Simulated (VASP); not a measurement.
ScF3, 4 atoms in the cell. Symmetry: Pm-3m, No. 221, cubic system. Conventional cell: a = 4.048 Å, b = 4.048 Å, c = 4.048 Å, α = 90.00°, β = 90.00°, γ = 90.00°. Sc (site symmetry m-3m) is surrounded by 6 F at 2.02 Å. Around F (site symmetry 4/mmm) lie 2 Sc at 2.02 Å.  The cell isn't the ideal one: relaxed again under DFT PBE+D3(BJ), scalar-relativistic, plane waves, PAW.

```yaml
Program: VASP 6.6.1
Task: single point
Functional: PBE
Dispersion: D3(BJ)
Potentials_or_basis: VASP PAW PBE potentials, release 64 (Sc_sv, F)
Cutoff: 520 eV
k_mesh: 6 × 6 × 6
Occupations: gaussian, width 0.02 eV
Spin: no spin polarisation
Dipole_correction: no
Further_INCAR_settings: ALGO = Normal; EDIFF = 1e-06; NBANDS = 24
```

Potentials or basis: VASP PAW PBE potentials, release 64 (Sc_sv, F).

Launch:

```sh
$ cat potpaw_PBE.64/Sc_sv/POTCAR potpaw_PBE.64/F/POTCAR > POTCAR
$ mpirun -np 1 vasp_std > vasp.out
```

Hardware: 1 thread of Intel(R) Xeon(R) 6975P-C (Granite Rapids), with other jobs on the host.

**Question.** Estimate the wall time of this run.

**Answer.** Run time: 13 s on 1 thread of Intel(R) Xeon(R) 6975P-C (Granite Rapids) (shared host), peak memory 0.18 GiB. Counts: scf iterations 15, k points 20.
